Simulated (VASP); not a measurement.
The system is SiGe.

```
Ge Si
1.0
     3.90445    0.00000    0.00000
    -1.95223    3.38135    0.00000
     0.00000    0.00000    6.45078
Ge Si
2 2
Direct
  0.33333 0.66667 0.00039
  0.66667 0.33333 0.50039
  0.33333 0.66667 0.37461
  0.66667 0.33333 0.87461
```

The cell comes from a database or a generator and needn't be the stable form of this composition.

```yaml
Program: VASP 6.6.1
Task: single point
Functional: PBE
Potentials_or_basis: VASP PAW PBE potentials, release 64 (Ge_d, Si)
Cutoff: 520 eV
k_mesh: 8 × 8 × 4
Occupations: fermi-dirac, width 0.05 eV
Spin: no spin polarisation
```

On this cell: pressure 2.2 GPa; largest force 0.016 eV/Å; band gap on the k mesh 0.46 eV, indirect (least direct gap 0.47 eV).

The same run follows on a disturbed copy (atoms moved at random, drawn with an rms of 0.05 Å):

```
Ge Si
1.0
     3.90445    0.00000    0.00000
    -1.95223    3.38135    0.00000
     0.00000    0.00000    6.45078
Ge Si
2 2
Direct
  0.31957 0.65814 0.99463
  0.65696 0.32874 0.50129
  0.34568 0.67279 0.37556
  0.68622 0.33975 0.86965
```

Question: What changes?

Answer: The energy moves by +32.7 meV/atom; pressure 2.6 GPa; largest force 1.623 eV/Å; band gap on the k mesh 0.24 eV, indirect (least direct gap 0.31 eV).

Forces in eV/Å, atoms in the order of the input:
```
Ge   1.368  0.725  0.487
Ge   0.754  0.410 -0.255
Si  -0.757 -0.421 -0.398
Si  -1.365 -0.713  0.165
```

Stress tensor (GPa, compression positive):
```
3.07 0.69 2.04
0.69 2.43 1.08
2.04 1.08 2.20
```

A k mesh can miss the band edges.

Run times: of two timed runs behind this (PBE single point; inputs of 4 atoms), the shorter needed 45 s of wall time and the longer 3 min, on one MPI rank of Intel Xeon Platinum 8559C (Emerald Rapids). Launch command: `mpirun -np 1 vasp_std > vasp.out`. The hosts were shared, so the times are rough.
